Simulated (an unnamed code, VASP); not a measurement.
# SnS2 (Berndtite-2T): VASP beside the unnamed code, part 2 of 2

One calculation is typed for both programs; each brings its own data sets. How far apart do they land? The structure shown is the start of the unnamed-code relaxation below; VASP solves that cell, so the two are compared at the walk's first step.

VASP 6.6.1 and the unnamed code.

So far. Step 3 (VASP: single point, PBEsol with D3(BJ), start cell …): The run ends at a pressure of 7.19 GPa, with forces up to 0.20 eV/Å.

### 6. VASP: single point, PBEsol with D3(BJ), start cell, pair 2

Level of this step: PBEsol with D3(BJ); plane waves and PAW (S, Sn_d) (VASP).

The same cell, functional, mesh and smearing now go to VASP, with its own data sets.

INCAR

```
SYSTEM = SnS2
PREC = Accurate
ENCUT = 400
EDIFF = 1E-06
NELM = 120
ISMEAR = 0
SIGMA = 0.02
LREAL = .FALSE.
ALGO = Normal
GGA = PS
IVDW = 12
NBANDS = 19
LORBIT = 11
LWAVE = .FALSE.
LCHARG = .FALSE.
ISIF = 2
LASPH = .TRUE.
GGA_COMPAT = .FALSE.
EFERMI = MIDGAP
KPAR = 2
```

POSCAR

```
SnS2
1.0
    3.5681260000      0.0000000000      0.0000000000
   -1.7840630000      3.0900880000      0.0000000000
    0.0000000000      0.0000000000      5.2954950000
S Sn
2 1
Direct
    0.3333332255      0.6666664509      0.2759526730
    0.6666666127      0.3333332255      0.7240475159
    0.0000000000      0.0000000000      0.0000000000
```

KPOINTS

```
Automatic mesh
0
Gamma
12 12 8
0 0 0
```

PAW data sets: S and Sn_d (PBE family, release 64).

Launch:

```console
mpirun -np 2 vasp_std
```

Numbers of over 12 decimals in the logs are rounded to 6 here.

Output:

```text
[banner, memory and clock lines left out]
running    2 mpi-ranks, on    1 nodes
[...]
[... a notice as in an earlier step ...]

 LDA part: xc-table for (Slater+PW92), standard interpolation
 POSCAR, INCAR and KPOINTS ok, starting setup
[...]
entering main loop
       N       E                     dE             d eps       ncg     rms          rms(c)
DAV:   1     0.189411899044E+03    0.18941E+03   -0.10882E+04  5097   0.144E+03
DAV:   2     0.632978208133E+01   -0.18308E+03   -0.17689E+03  5354   0.368E+02
DAV:   3    -0.138148173233E+02   -0.20145E+02   -0.19477E+02  6044   0.111E+02
DAV:   4    -0.145091193293E+02   -0.69430E+00   -0.69259E+00  6160   0.211E+01
[...]
DAV:  11    -0.140798061106E+02   -0.12875E-04   -0.21151E-05  5495   0.307E-02    0.198E-02
DAV:  12    -0.140798088000E+02   -0.26894E-05   -0.23850E-06  5821   0.113E-02    0.129E-02
DAV:  13    -0.140798090148E+02   -0.21482E-06   -0.51536E-07  3787   0.650E-03
   1 F= -.15081902E+02 E0= -.15081902E+02  d E =-.145800-172
```

OUTCAR, selected parts (step 6):

```text
 Edisp (eV)   -1.00209

  Total       1.99437     1.99437     2.01524     0.00000     0.00000    -0.00000
  in kB      54.72658    54.72658    55.29919     0.00000     0.00000    -0.00000
  external pressure =       54.92 kB  Pullay stress =        0.00 kB

 POSITION                                       TOTAL-FORCE (eV/Angst)
 -----------------------------------------------------------------------------------
      0.00000      2.06006      1.46131         0.000000     -0.000000      0.196193
      1.78406      1.03003      3.83419        -0.000000      0.000000     -0.196193
      0.00000      0.00000      0.00000        -0.000000      0.000000      0.000000
 -----------------------------------------------------------------------------------
    total drift:                                0.000000      0.000498     -0.000458

  FREE ENERGIE OF THE ION-ELECTRON SYSTEM (eV)
  ---------------------------------------------------
  free  energy   TOTEN  =       -15.0819016765 eV

  energy  without entropy=      -15.0819016765  energy(sigma->0) =      -15.08190168

[... 1 part as in an earlier step ...]

[... 2 further parts left out ...]
[key lines of the parts left out:]
E-fermi :   7.5087
```

The run ends at a pressure of 5.49 GPa, with forces up to 0.20 eV/Å.

### 7. Side by side

Forces (eV/Å; atoms numbered as in POSCAR):

```
atom       unnamed x, y, z          VASP x, y, z
  S1   0.000, 0.000, 0.200   0.000, 0.000, 0.196
  S2  0.000, 0.000, -0.200  0.000, 0.000, -0.196
 Sn3   0.000, 0.000, 0.000   0.000, 0.000, 0.000
```

The forces differ by 1.8 meV/Å r.m.s., which is 1.9 % of the r.m.s. force of 0.092 eV/Å (both taken over all components).

### 8. The unnamed code: relaxation, PBEsol with D3(BJ)

The two programs are compared at the cell with which this relaxation starts, whose forces are those of its first step. The cell compared in this pair holds 59.66 Å³, against 58.39 Å³ for the pair before.

The structure compared here is the start of the unnamed-code relaxation; VASP solves that cell, so the two are compared at the walk's first step.

input.yaml

```yaml
crystal:
  lattice:
    - [3.5807269291, 0.0, 0.0]
    - [-1.7903634646, 3.1010004846, 0.0]
    - [0.0, 0.0, 5.372600594]
  atoms:
    - { symbol: S, position: [0.3333333333, 0.6666666667, 0.2721920382] }
    - { symbol: S, position: [0.6666666667, 0.3333333333, 0.7278079618] }
    - { symbol: Sn, position: [0.0, 0.0, 0.0] }
kpoints:
  mp_grid: { grid: [12, 12, 8] }
hamiltonian:
  xc: pbesol
  dispersion: d3bj
  pseudopotentials: { kind: paw, paw: { folder: soft_1 }, xc_functional: pbe }
scf:
  occupations: { method: gaussian, width: 0.02 }
output:
  forces: true
  stress: true
  eigenvalues: true
relax:
  adjacent_minimum: "off"
  f_tol: 0.001
  max_steps: 60
  cell: { stress_tol: 0.01, fix: [volume] }
```

Launch:

```console
dft run input.yaml --threads 4 --pin off --max-ram 10240MiB --backend cpu --events-out ev --progress --plain --runs-dir out
```

Output:

```text
[...]
Crystal: 3 atoms, lattice volume = 59.656 Å³
Basis set: ecut = 420 eV, 1139 PW (Γ), exchange–correlation on 48×48×72 points (8 copies of the dense FFT grid, shifted against one another)
Bands: 17, of which v1, the nominal top of the filled ones, is band 13 counted from 1 (12 counted from 0)
Symmetry: 12 space group operations
[...]
k-points: 131 of 1152
[...]
--- Relaxed structure (4 steps of the walk, 4 accepted, 1 SCFs on fresh bases) ---
[...]
cell:  # Å, volume = 59.6565 Å³
    - [3.593797, 2.8972881041479925e-11, -4.819249870002283e-19]
    - [-1.796898, 3.112319, 2.409624935034706e-19]
    - [-7.230907362372309e-19, 0, 5.333594]
  atoms:
    - { symbol: S, position: [0.333333, 0.666667, 0.275953] }
    - { symbol: S, position: [0.666667, 0.333333, 0.724047] }
    - { symbol: Sn, position: [0, 0, 0.0] }
[key lines of the parts left out:]
SCF converged after 7 iterations
Free energy (F): -7721.748867 eV
Fermi energy:    9.301373 eV
P = ⅓ Tr σ = 3.0988 GPa (30.988 kbar)
```

Elapsed: 21 s, on 4 threads of AMD EPYC (Zen 3), shared host; peak memory 0.47 GiB.

### 9. VASP: single point, PBEsol with D3(BJ), start cell, pair 3

The same cell, functional, mesh and smearing now go to VASP, with its own data sets.

INCAR is that of step 6.

POSCAR

```
SnS2
1.0
    3.5807270000      0.0000000000      0.0000000000
   -1.7903630000      3.1010000000      0.0000000000
    0.0000000000      0.0000000000      5.3726010000
S Sn
2 1
Direct
    0.3333333477      0.6666668817      0.2721919979
    0.6666665342      0.3333334408      0.7278078160
    0.0000000000      0.0000000000      0.0000000000
```

KPOINTS is that of step 6.

Launch:

```console
mpirun -np 2 vasp_std
```

Output:

```text
[... set-up lines as in an earlier step ...]
 entering main loop
       N       E                     dE             d eps       ncg     rms          rms(c)
DAV:   1     0.188351032801E+03    0.18835E+03   -0.10935E+04  5131   0.144E+03
DAV:   2     0.548802074490E+01   -0.18286E+03   -0.17666E+03  5405   0.369E+02
DAV:   3    -0.139553448984E+02   -0.19443E+02   -0.19116E+02  6146   0.111E+02
DAV:   4    -0.145643755994E+02   -0.60903E+00   -0.60786E+00  6160   0.204E+01
[...]
DAV:  11    -0.141326146832E+02   -0.14058E-04   -0.22807E-05  5481   0.314E-02    0.165E-02
DAV:  12    -0.141326171509E+02   -0.24676E-05   -0.21876E-06  5725   0.108E-02    0.125E-02
DAV:  13    -0.141326174585E+02   -0.30767E-06   -0.64646E-07  3957   0.689E-03
   1 F= -.15112368E+02 E0= -.15112368E+02  d E =0.000000E+00
```

From OUTCAR (step 9):

```text
 Edisp (eV)   -0.97975

  Total       1.50702     1.50702     1.51556     0.00000    -0.00000     0.00000
  in kB      40.47355    40.47353    40.70300     0.00001    -0.00000     0.00000
  external pressure =       40.55 kB  Pullay stress =        0.00 kB

 POSITION                                       TOTAL-FORCE (eV/Angst)
 -----------------------------------------------------------------------------------
     -0.00000      2.06733      1.46238         0.000000      0.000000      0.195033
      1.79036      1.03367      3.91022        -0.000000     -0.000000     -0.195033
      0.00000      0.00000      0.00000        -0.000000     -0.000000      0.000000
 -----------------------------------------------------------------------------------
    total drift:                                0.000499     -0.000499      0.000465

  FREE ENERGIE OF THE ION-ELECTRON SYSTEM (eV)
  ---------------------------------------------------
  free  energy   TOTEN  =       -15.1123684810 eV

  energy  without entropy=      -15.1123684810  energy(sigma->0) =      -15.11236848

[... 1 part as in an earlier step ...]

[... 2 further parts left out ...]
[key lines of the parts left out:]
E-fermi :   7.1685
```

The run ends at a pressure of 4.06 GPa, with forces up to 0.20 eV/Å.

### 10. Comparison

Forces (eV/Å; atoms numbered as in POSCAR):

```
atom       unnamed x, y, z          VASP x, y, z
  S1   0.000, 0.000, 0.198   0.000, 0.000, 0.195
  S2  0.000, 0.000, -0.198  0.000, 0.000, -0.195
 Sn3   0.000, 0.000, 0.000   0.000, 0.000, 0.000
```

The forces differ by 1.2 meV/Å r.m.s., which is 1.3 % of the r.m.s. force of 0.092 eV/Å (both taken over all components).

### 11. What came out

| Quantity | Value |
| --- | --- |
| r.m.s. force difference (single point, PBEsol with D3(BJ), start cell, pair 1) | 2.2 meV/Å |
| r.m.s. force difference (single point, PBEsol with D3(BJ), start cell, pair 2) | 1.8 meV/Å |
| r.m.s. force difference (single point, PBEsol with D3(BJ), start cell, pair 3) | 1.2 meV/Å |

The r.m.s. force difference is 2.2 meV/Å (single point, PBEsol with D3(BJ), start cell, pair 1), within the 12 meV/Å picked in this series as the mark of a large difference. 11 further pairs of this series are not shown here. Such differences can come from data sets, numerical settings and the points named under the comparisons, not from the functional's error against experiment.

[Lines on the potential files, build, host, timing and source positions are cut from VASP's logs without a mark.]

[Logs are printed without paths, hosts, clocks, repeated set-up lines and the standing remarks that a program may print on its own settings, such as how far it seeks lower states.]

[Hosts, paths, dates, database ids (printed as entryN), source tags and the programs' standing remarks are cut or masked in the printed files.]

[VASP runs that did not converge can be left out without a line of their own.]
